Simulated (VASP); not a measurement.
# A VASP study of YAlNi (SCAN): structure first, properties next, part 2 of 2

Aim: relax YAlNi with SCAN, compute its properties on that cell and hold them against experiment. The start is a computed cell from the Materials Project.

VASP 6.6.1; SCAN, spin-polarised from a ferromagnetic start; plane waves and PAW (Y_sv, Al, Ni).

Still holding for the runs below: The k-mesh is coarse for a metal.

So far. Step 7 (Volume scan with SCAN, volume scale 0.96): The run ends at a pressure of 4.71 GPa, with forces up to 0.064 eV/Å.

### Step 8. Volume scan with SCAN, volume scale 0.98

Input file INCAR:

```
SYSTEM = YAlNi
PREC = Accurate
ENCUT = 400
EDIFF = 1E-06
NELM = 100
ISMEAR = 1
SIGMA = 0.2
LREAL = .FALSE.
ALGO = Normal
METAGGA = SCAN
LASPH = .TRUE.
NBANDS = 51
ISPIN = 2
MAGMOM = 0 0 0 0 0 0 1 1 1
LMAXMIX = 4
LORBIT = 11
LWAVE = .FALSE.
LCHARG = .FALSE.
KPAR = 8
ISIF = 2
```

Input file POSCAR:

```
YAlNi
1.0
    6.9048320562      0.0000000000      0.0000000000
   -3.4524160281      5.9797599696      0.0000000000
    0.0000000000      0.0000000000      3.8092955555
Y Al Ni
3 3 3
Direct
    0.0000000000      0.5827912795      0.0000000000
    0.5827912795      0.0000000000      0.0000000000
    0.4172087205      0.4172087205      0.0000000000
    0.2339160133      0.0000000000      0.5000000000
    0.7660839867      0.7660839867      0.5000000000
    0.0000000000      0.2339160133      0.5000000000
    0.6666666700      0.3333333300      0.5000000000
    0.0000000000      0.0000000000      0.0000000000
    0.3333333300      0.6666666700      0.5000000000
```

Input file KPOINTS:

```
Automatic mesh
0
Gamma
4 4 6
0 0 0
```

Potentials, in the order of the species: Y_sv, Al and Ni (PBE family, release 64).

The run is started by

```sh
$ mpirun -np 8 vasp_std
```

Elapsed: 2.5 min, on 8 MPI ranks of AMD EPYC 9R45, shared host; peak memory 3.2 GiB.

The pressure falls from 4.71 to 2.28 GPa.

The run ends at a pressure of 2.28 GPa, with forces up to 0.026 eV/Å.

### Step 9. Volume scan with SCAN, volume scale 1

INCAR is that of step 8.

POSCAR: that of step 8 with these lines changed.

```diff
@@ -2,5 +2,5 @@
 1.0
-    6.9048320562      0.0000000000      0.0000000000
-   -3.4524160281      5.9797599696      0.0000000000
-    0.0000000000      0.0000000000      3.8092955555
+    6.9514877421      0.0000000000      0.0000000000
+   -3.4757438711      6.0201649788      0.0000000000
+    0.0000000000      0.0000000000      3.8350348198
 Y Al Ni
```

KPOINTS is that of step 8.

The run is started by

```sh
$ mpirun -np 8 vasp_std
```

Run time: 2.4 min. Hardware: 8 MPI ranks; peak memory 3.2 GiB; 17 min of CPU time.

The pressure falls from 2.28 to -0.01 GPa.

The run ends at a pressure of -0.01 GPa, with forces up to 0.0096 eV/Å.

### Step 10. Volume scan with SCAN, volume scale 1.02

INCAR is that of step 9.

POSCAR: that of step 9 with these lines changed.

```diff
@@ -2,5 +2,5 @@
 1.0
-    6.9514877421      0.0000000000      0.0000000000
-   -3.4757438711      6.0201649788      0.0000000000
-    0.0000000000      0.0000000000      3.8350348198
+    6.9975254264      0.0000000000      0.0000000000
+   -3.4987627133      6.0600347830      0.0000000000
+    0.0000000000      0.0000000000      3.8604331416
 Y Al Ni
```

KPOINTS is that of step 9.

The run is started by

```sh
$ mpirun -np 8 vasp_std
```

The job ended after 2 min (8 MPI ranks; peak memory 3.2 GiB; 15 min of CPU time).

The pressure falls from -0.01 to -2.05 GPa.

The run ends at a pressure of -2.05 GPa, with forces up to 0.039 eV/Å.

### Step 11. Volume scan with SCAN, volume scale 1.04

INCAR is that of step 10.

POSCAR: that of step 10 with these lines changed.

```diff
@@ -2,5 +2,5 @@
 1.0
-    6.9975254264      0.0000000000      0.0000000000
-   -3.4987627133      6.0600347830      0.0000000000
-    0.0000000000      0.0000000000      3.8604331416
+    7.0429651764      0.0000000000      0.0000000000
+   -3.5214825883      6.0993867608      0.0000000000
+    0.0000000000      0.0000000000      3.8855015917
 Y Al Ni
```

KPOINTS is that of step 10.

The run is started by

```sh
$ mpirun -np 8 vasp_std
```

The job ended after 1.8 min (8 MPI ranks; peak memory 3.2 GiB).

The pressure falls from -2.05 to -3.93 GPa.

The run ends at a pressure of -3.93 GPa, with forces up to 0.067 eV/Å.

### Step 12. Volume scan with SCAN, volume scale 1.06

A prediction first. A parabola through the 6 pressures of evenly scaled cells so far, P = 0.01 -107.7 t +185 t² GPa with t = ln(V/V₁) and V₁ the volume at scale 1, gives -5.64 GPa at t = +0.0583.

INCAR is that of step 11.

POSCAR: that of step 11 with these lines changed.

```diff
@@ -2,5 +2,5 @@
 1.0
-    7.0429651764      0.0000000000      0.0000000000
-   -3.5214825883      6.0993867608      0.0000000000
-    0.0000000000      0.0000000000      3.8855015917
+    7.0878260368      0.0000000000      0.0000000000
+   -3.5439130184      6.1382374055      0.0000000000
+    0.0000000000      0.0000000000      3.9102506767
 Y Al Ni
```

KPOINTS is that of step 11.

The run is started by

```sh
$ mpirun -np 8 vasp_std
```

The job ended after 2 min (8 MPI ranks; peak memory 3.2 GiB).

The pressure falls from -3.93 to -5.46 GPa. The parabola predicted -5.64 GPa, -0.18 GPa off.

### Step 13. The series together

Times are for 8 MPI ranks of AMD EPYC 9R45, shared host. The series side by side:

```
no.  volume scale  energy above the lowest point (meV/atom)  pressure (GPa)     time  memory (GiB)
  1          0.94                                     24.29           7.373  2.1 min           3.1
  2          0.96                                     10.74           4.706  2.6 min           3.1
  3          0.98                                      2.79           2.282  2.5 min           3.2
  4             1                                         0        -0.01472  2.4 min           3.2
  5          1.02                                      1.92          -2.053    2 min           3.2
  6          1.04                                      8.09          -3.927  1.8 min           3.2
  7          1.06                                     17.91          -5.456    2 min           3.2
```

### Step 14. Fit for SCAN

This step: Birch-Murnaghan fit, SCAN; plane waves and PAW (VASP 6.6.1).

Derived from the runs above.

This step gave:

```
pressure derivative of the bulk modulus : 4.085
r.m.s. error of the fit                 : 3.26e-5 eV/atom
minimum inside the sampled range        : yes
bulk modulus                            : 103.7 GPa
equilibrium volume of the fit           : 17.86 Å³/atom
```

The energy above the fitted minimum by volume:

```
volume (Å³/atom)  energy above the fitted minimum (eV/atom)
          16.763                                     0.0243
          17.119                                     0.0107
          17.476                                    0.00276
          17.832                                    -2.4e-5
          18.189                                    0.00190
          18.546                                    0.00807
          18.902                                     0.0179
```

The fitted volume lies +0.15 % from the relaxed one. At a finite cutoff and mesh the minimum of the energy and the zero of the stress don't quite coincide, and the relaxation stops at a threshold. The atoms bear forces along the scan, since they were held; freeing them would lower the modulus.

### Step 15. Results

```json
{
 "relaxed volume": "17.83 Å³/atom",
 "relaxed conventional cell a, b, c": "6.951, 6.951, 3.835 Å; angles 90.0, 90.0, 120.0°",
 "space group after relaxing, within 0.02 Å": "P-62m (No. 189)",
 "moment of the cell (6×6×9 mesh)": "0 μB",
 "band gap": "none, a metal",
 "DOS at the Fermi level": "6.52 states/eV/cell",
 "bulk modulus from the fit": "104 GPa",
 "volume from the fit": "17.9 Å³/atom"
}
```

What this shows: With SCAN, YAlNi relaxes to 17.83 Å³/atom in space group P-62m, comes out as a metal, loses the moments it was started with and has a bulk modulus of 104 GPa at fixed shape and positions, an upper bound. Band structure (SCAN): Of the bands kept, 6 cross the Fermi level on this path. Spin-orbit coupling is left out; it would split some degenerate bands. The k-sampling is coarse for a metal, so the Fermi level, moments, pressures and the shape of the cell carry errors. Only the typed magnetic starts were tried, so the magnetic ground state may differ and with it the other results. No search among competing phases was made, and a listed structure need not be the one stable at ambient conditions. All values are for a static lattice at zero temperature.

Calculation against experiment:

| quantity | measured | SCAN |
| --- | --- | --- |
| lattice constant a (Å) | 7.0451 | 6.951 (-1.3 %) |
| lattice constant c (Å) | 3.845 | 3.835 (-0.3 %) |

Measured values from pmc:8911309 (2022).

Verdict: The lattice constant a is off by -1.3 %. The lattice constant c is off by -0.3 %. The magnetic state of these runs (no moments) need not be that of the sample, so the match is not graded. Zero-point motion and thermal expansion (measured at up to 300 K) are not in the computed lattice constants.

[Lines on the potential files, build, host, timing and source positions are cut from VASP's logs without a mark.]

[Logs are printed without paths, hosts, clocks, repeated set-up lines and the standing remarks that a program may print on its own settings, such as how far it seeks lower states.]

[Hosts, paths, dates, database ids (printed as entryN), source tags and the programs' standing remarks are cut or masked in the printed files.]

[A measured line is paired with the nearest computed mode of its activity, which favours agreement.]

[In band tables of VASP the shares of atoms and orbitals are scaled to a sum of 1 inside the atoms' spheres.]
